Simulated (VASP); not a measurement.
# YCu (Pm-3m) in VASP: a series of runs

The runs below take YCu through single point, with PBEsol.

All numbers are computed with VASP 6.6.1; they aren't measurements. Logs are shortened: lines on timing, memory, paths and dates and some standing lists are left out, and cuts for length are marked.

**1. The cell of the first run**

The structure is cubic, space group Pm-3m (No. 221). The conventional cell has a = 3.265 Å, b = 3.265 Å, c = 3.265 Å, α = 90.00°, β = 90.00°, γ = 90.00°. Y (site symmetry m-3m) has 8 Cu at 2.83 Å and 6 Y at 3.26 Å within 3.7 Å. Cu (site symmetry m-3m) has 8 Y at 2.83 Å and 6 Cu at 3.26 Å within 3.7 Å.

**2. Single point, PBEsol**

INCAR

```
SYSTEM = YCu
ALGO = Normal
EDIFF = 1E-6
ENCUT = 520
GGA = PS
ISIF = 2
ISMEAR = -1
LASPH = .True.
LCHARG = .True.
LELF = .True.
LREAL = .False.
LVHAR = .True.
LWAVE = .False.
NBANDS = 18
NELM = 60
PREC = Accurate
SIGMA = 0.1
```

KPOINTS

```
k-points
0
Gamma
  14 14 14
  0 0 0
```

POSCAR

```
YCu
1.0
    3.2646080304      0.0000000000      0.0000000000
    0.0000000000      3.2646080304      0.0000000000
    0.0000000000      0.0000000000      3.2646080304
Y Cu
1 1
Direct
    0.0000000000      0.0000000000      0.0000000000
    0.5000000000      0.5000000000      0.5000000000
```

Potentials or basis: VASP PAW PBE potentials, release 64 (Y_sv, Cu).

Command:

```sh
cat potpaw_PBE.64/Y_sv/POTCAR potpaw_PBE.64/Cu/POTCAR > POTCAR
mpirun -np 1 vasp_std > vasp.out
```

OUTCAR:

```text
SYSTEM = YCu
   EDIFF = 1E-6
   ENCUT = 520
   GGA = PS
   ISIF = 2
   ISMEAR = -1
   LASPH = .True.
   LREAL = .False.
   NELM = 60
   PREC = Accurate

 ion  position               nearest neighbor table
   1  0.000  0.000  0.000-   2 2.83   2 2.83   2 2.83   2 2.83   2 2.83   2 2.83   2 2.83   2 2.83

   2  0.500  0.500  0.500-   1 2.83   1 2.83   1 2.83   1 2.83   1 2.83   1 2.83   1 2.83   1 2.83

  LATTYP: Found a simple cubic cell.
 ALAT       =     3.2646080304

  Lattice vectors:

 A1 = (   3.2646080304,   0.0000000000,   0.0000000000)
 A2 = (   0.0000000000,   3.2646080304,   0.0000000000)
 A3 = (   0.0000000000,   0.0000000000,   3.2646080304)

Analysis of symmetry for initial positions (statically):
=====================================================================
 Subroutine PRICEL returns:
 Original cell was already a primitive cell.

 Routine SETGRP: Setting up the symmetry group for a
 simple cubic supercell.

 Subroutine GETGRP returns: Found 48 space group operations
 (whereof 48 operations were pure point group operations)
 out of a pool of 48 trial point group operations.

The static configuration has the point symmetry O_h .

Analysis of symmetry for dynamics (positions and initial velocities):
=====================================================================
 Subroutine PRICEL returns:
 Original cell was already a primitive cell.

 Routine SETGRP: Setting up the symmetry group for a
 simple cubic supercell.

 Subroutine GETGRP returns: Found 48 space group operations
 (whereof 48 operations were pure point group operations)
 out of a pool of 48 trial point group operations.

The dynamic configuration has the point symmetry O_h .

 Subroutine INISYM returns: Found 48 space group operations
 (whereof 48 operations are pure point group operations),
 and found     1 'primitive' translations

----------------------------------------------------------------------------------------

                                     Primitive cell

  volume of cell :      34.7931

  direct lattice vectors                    reciprocal lattice vectors
     3.264608030  0.000000000  0.000000000     0.306315487  0.000000000  0.000000000
     0.000000000  3.264608030  0.000000000     0.000000000  0.306315487  0.000000000
     0.000000000  0.000000000  3.264608030     0.000000000  0.000000000  0.306315487

  length of vectors
     3.264608030  3.264608030  3.264608030     0.306315487  0.306315487  0.306315487

  position of ions in fractional coordinates (direct lattice)
     0.000000000  0.000000000  0.000000000
     0.500000000  0.500000000  0.500000000

  ion indices of the primitive-cell ions
   primitive index   ion index
                 1           1
                 2           2

----------------------------------------------------------------------------------------

 KPOINTS: k-points

Automatic generation of k-mesh.
 Grid dimensions read from file:
 generate k-points for:   14   14   14

 Generating k-lattice:

  Cartesian coordinates                     Fractional coordinates (reciprocal lattice)
     0.021879678  0.000000000  0.000000000     0.071428571  0.000000000  0.000000000
     0.000000000  0.021879678  0.000000000     0.000000000  0.071428571  0.000000000
     0.000000000  0.000000000  0.021879678     0.000000000  0.000000000  0.071428571

  Length of vectors
     0.021879678  0.021879678  0.021879678

  Shift w.r.t. Gamma in fractional coordinates (k-lattice)
     0.000000000  0.000000000  0.000000000

 Subroutine IBZKPT returns following result:
 ===========================================

 Found    120 irreducible k-points:

 Following reciprocal coordinates:
            Coordinates               Weight
  0.000000  0.000000  0.000000      1.000000
  0.071429  0.000000  0.000000      6.000000
  0.142857  0.000000  0.000000      6.000000
  0.214286  0.000000  0.000000      6.000000
  0.285714  0.000000  0.000000      6.000000
  0.357143  0.000000  0.000000      6.000000
[... 16 lines left out ...]
  0.285714  0.214286  0.000000     24.000000
  0.357143  0.214286  0.000000     24.000000
 [... further k-points ...]
   k-points           NKPTS =    120   k-points in BZ     NKDIM =    120   number of bands    NBANDS=     18
   number of dos      NEDOS =    301   number of ions     NIONS =      2
   total plane-waves  NPLWV =  13824
   dimension x,y,z NGX =    24 NGY =   24 NGZ =   24
   dimension x,y,z NGXF=    48 NGYF=   48 NGZF=   48
   ions per type =               1   1
   NGX,Y,Z   is equivalent  to a cutoff of  12.22, 12.22, 12.22 a.u.
   NGXF,Y,Z  is equivalent  to a cutoff of  24.44, 24.44, 24.44 a.u.
 SYSTEM =  YCu
   PREC   = accura    normal or accurate (medium, high low for compatibility)
   ISTART =      0    job   : 0-new  1-cont  2-samecut
   ICHARG =      2    charge: 1-file 2-atom 10-const
   ISPIN  =      1    spin polarized calculation?
   LNONCOLLINEAR =      F non collinear calculations
   LSORBIT =      F    spin-orbit coupling
   LASPH  =      T    aspherical Exc in radial PAW
   ENCUT  =  520.0 eV  38.22 Ry    6.18 a.u.   6.07  6.07  6.07*2*pi/ulx,y,z
   NELM   =     60;   NELMIN=  2; NELMDL= -5     # of ELM steps
   EDIFF  = 0.1E-05   stopping-criterion for ELM
   LREAL  =      F    real-space projection
   EDIFFG = 0.1E-04   stopping-criterion for IOM
   NSW    =      0    number of steps for IOM
   IBRION =     -1    ionic relax: 0-MD 1-quasi-New 2-CG
   NFREE  =      0    steps in history (QN), initial steepest desc. (CG)
   ISIF   =      2    stress and relaxation
   ISYM   =      2    0-nonsym 1-usesym 2-fastsym
   POTIM  = 0.5000    time-step for ionic-motion
   TEBEG  =    0.0;   TEEND  =   0.0 temperature during run
   PSTRESS=    0.0 pullay stress
   NELECT =      22.0000    total number of electrons
   NUPDOWN=      -1.0000    fix difference up-down
   EMIN   =  10.00;   EMAX   =-10.00  energy-range for DOS
   EFERMI =   0.00;   METHOD = LEGACY
   ISMEAR =    -1;   SIGMA  =   0.10  broadening in eV -4-tet -1-fermi 0-gaus
   EFERMI_NEDOS =   21; number of points for ismear=-14 and -15
   IALGO  =     38    algorithm
   IMIX   =      4    mixing-type and parameters
     AMIX     =   0.40;   BMIX     =  1.00
     AMIX_MAG =   1.60;   BMIX_MAG =  1.00
  volume/ion in A,a.u.               =      17.40       117.40
  Fermi-wavevector in a.u.,A,eV,Ry     =   1.405135  2.655320 26.863398  1.974404
  Thomas-Fermi vector in A             =   2.527627
   LORBIT       =      0    0 simple, 1 ext, 2 COOP (PROOUT), +10 PAW based schemes
   GGA     = PS    functional components
   LHFCALC =     F    Hartree Fock is set to
   AEXX    =    0.0000 exact exchange contribution
   IVDW    =     0    specifies the selected vdW correction
   LEPSILON=     F    determine dielectric tensor
   LRPA    =     F    only Hartree local field effects (RPA)
 non-spin polarized calculation
  energy-cutoff  :      520.00
  volume of cell :       34.79
 maximum number of plane-waves:       968
   NGX = 13   NGY = 13   NGZ = 13

 number of electron      21.9999965 magnetization

 Free energy of the ion-electron system (eV)
  ---------------------------------------------------
  ext. energy  EPLUGINS =         0.00000000
  ---------------------------------------------------
  free energy    TOTEN  =       -11.37227995 eV

  energy without entropy =      -11.33124244  energy(sigma->0) =      -11.35176120

 E-fermi :   5.9923     XC(G=0): -11.6860

 val. band max:        5.9837417534   @ k =   0.2857   0.2857   0.2857
 cond. band min:       6.0209626647   @ k =   0.4286   0.4286   0.0714
 fundamental gap:      0.0372209113
 Fermi energy:         5.9923464930

 k-point     1 :       0.0000    0.0000    0.0000
  band No.  band energies     occupation
      1     -36.1977      2.00000
      2     -15.9431      2.00000
      3     -15.9431      2.00000
      4     -15.9431      2.00000
      5      -1.1487      2.00000
      6       1.6235      2.00000
[... 10 lines left out ...]
     17      12.8996      0.00000
     18      12.8996      0.00000

 k-point     2 :       0.0714    0.0000    0.0000
  band No.  band energies     occupation
      1     -36.1940      2.00000
      2     -15.9869      2.00000
      3     -15.9397      2.00000
      4     -15.9397      2.00000
      5      -1.0435      2.00000
      6       1.6473      2.00000
[... 10 lines left out ...]
     17      13.5246      0.00000
     18      13.5246      0.00000

 k-point     3 :       0.1429    0.0000    0.0000
  band No.  band energies     occupation
      1     -36.1837      2.00000
      2     -16.1077      2.00000
      3     -15.9300      2.00000
      4     -15.9300      2.00000
      5      -0.7385      2.00000
      6       1.7154      2.00000
[... 10 lines left out ...]
     17      14.5483      0.00000
     18      14.5483      0.00000

 k-point     4 :       0.2143    0.0000    0.0000
  band No.  band energies     occupation
      1     -36.1687      2.00000
      2     -16.2772      2.00000
      3     -15.9160      2.00000
      4     -15.9160      2.00000
      5      -0.2611      2.00000
      6       1.8176      2.00000
[... 375 lines left out ...]
      4     -15.8875      2.00000
      5       0.4549      2.00000
      6       1.9425      2.00000
[... 10 lines left out ...]
     17      14.4670      0.00000
     18      17.2067      0.00000

 k-point    23 :       0.2857    0.2143    0.0000
  band No.  band energies     occupation
      1     -36.1241      2.00000
      2     -16.4144      2.00000
      3     -16.2113      2.00000
      4     -15.8711      2.00000
      5       0.8943      2.00000
      6       1.9925      2.00000
[... 10 lines left out ...]
     17      14.8378      0.00000
     18      17.6350      0.00000

 k-point    24 :       0.3571    0.2143    0.0000
  band No.  band energies     occupation
      1     -36.1094      2.00000
      2     -16.5659      2.00000
      3     -16.1918      2.00000
      4     -15.8562      2.00000
      5       1.3079      2.00000
      6       2.0316      2.00000
[... 10 lines left out ...]
     17      15.4103      0.00000
     18      17.1366      0.00000

 [... further k-points ...]

------------------------ aborting loop because EDIFF is reached ----------------------------------------

  FORCE on cell =-STRESS in cart. coord.  units (eV):
  Direction    XX          YY          ZZ          XY          YZ          ZX
  --------------------------------------------------------------------------------------
  -------------------------------------------------------------------------------------
  Total        3.2172057      3.2172057      3.2172057     -0.0000000      0.0000000     -0.0000000
  in kB      148.1481671    148.1481671    148.1481671     -0.0000000      0.0000000     -0.0000000
  external PRESSURE =     148.1481671 kB  Pullay stress =       0.0000000 kB

 VOLUME and BASIS-vectors are now :
 -----------------------------------------------------------------------------
  energy-cutoff  :      520.00
  volume of cell :       34.79
      direct lattice vectors                 reciprocal lattice vectors
     3.264608030  0.000000000  0.000000000     0.306315487  0.000000000  0.000000000
     0.000000000  3.264608030  0.000000000     0.000000000  0.306315487  0.000000000
     0.000000000  0.000000000  3.264608030     0.000000000  0.000000000  0.306315487

 POSITION                                       TOTAL-FORCE (eV/Angst)
 -----------------------------------------------------------------------------------
      0.00000      0.00000      0.00000         0.000000      0.000000      0.000000
      1.63230      1.63230      1.63230         0.000000      0.000000      0.000000
 -----------------------------------------------------------------------------------
    total drift:                                0.000000      0.000000     -0.000000

  FREE ENERGIE OF THE ION-ELECTRON SYSTEM (eV)
  ---------------------------------------------------
  free  energy   TOTEN  =       -11.3722799541 eV

  energy  without entropy=      -11.3312424410  energy(sigma->0) =      -11.35176120
```

Wall time 44 s (1 thread of Intel Xeon Platinum 8259CL at 2.50GHz (Skylake/Cascade Lake), shared host); peak memory 0.22 GiB.

Results:

| Item | Value |
| --- | --- |
| Free energy | -11.3723 eV |
| Pressure | 14.8 GPa |
| Band gap on the k mesh | zero (bands 11 and 12 overlap by 3.21 eV) |

Caveat: the cell stands under pressure; the PAW data sets were made with another functional, which shifts forces and pressure a little.

**3. Single point, PBEsol**

This run uses another cell than the first one, of 18.11 Å³/atom.

INCAR

```
  ALGO = Normal
  EDIFF = 1E-6
  ENCUT = 520
  GGA = PS
  ISIF = 2
  ISMEAR = -1
  LASPH = T
  LCHARG = F
  LREAL = F
  LWAVE = F
  NBANDS = 18
  NELM = 100
  PREC = Accurate
  SIGMA = 0.1
```

KPOINTS

```
k-points
0
Gamma
  14 14 14
```

POSCAR

```
YCu
1.0
    3.3086041383      0.0000000000      0.0000000000
    0.0000000000      3.3086041383      0.0000000000
    0.0000000000      0.0000000000      3.3086041383
Y Cu
1 1
Direct
    0.0000000000      0.0000000000      0.0000000000
    0.5000000000      0.5000000000      0.5000000000
```

Potentials or basis: VASP PAW PBE potentials, release 64 (Y_sv, Cu).

Command:

```sh
cat potpaw_PBE.64/Y_sv/POTCAR potpaw_PBE.64/Cu/POTCAR > POTCAR
mpirun -np 1 vasp_std > vasp.out
```

It took 73 s on 1 thread of Intel Xeon Platinum 8259CL at 2.50GHz (Skylake/Cascade Lake), shared host; peak memory 0.24 GiB.

The run converged. Its results:

| Quantity | Value |
| --- | --- |
| Free energy | -11.4828 eV |
| Pressure | 9.6 GPa |
| Band gap on the k mesh | zero (bands 11 and 12 overlap by 2.97 eV) |

Levels at points of the mesh, in eV from the Fermi level:
```csv
k point,band 8,band 9,band 10,band 11,band 12,band 13,band 14,band 15
"(0.00, 0.00, 0.00)",-3.24,-3.24,-3.24,0.43,0.43,5.43,5.43,5.43
"(0.50, 0.00, 0.00)",-3.28,-3.28,-3.14,-2.11,0.19,1.84,1.84,5.39
"(0.50, 0.50, 0.00)",-3.59,-2.89,-2.26,0.88,0.88,1.03,3.80,3.80
"(0.50, 0.50, 0.50)",-2.88,-2.88,-2.10,-2.10,-2.10,1.96,7.16,7.16
```

Caveat: the cell stands under pressure; the PAW data sets were made with another functional, which shifts forces and pressure a little.

The gap in the log of VASP goes by the Fermi energy; the results here count the filled bands.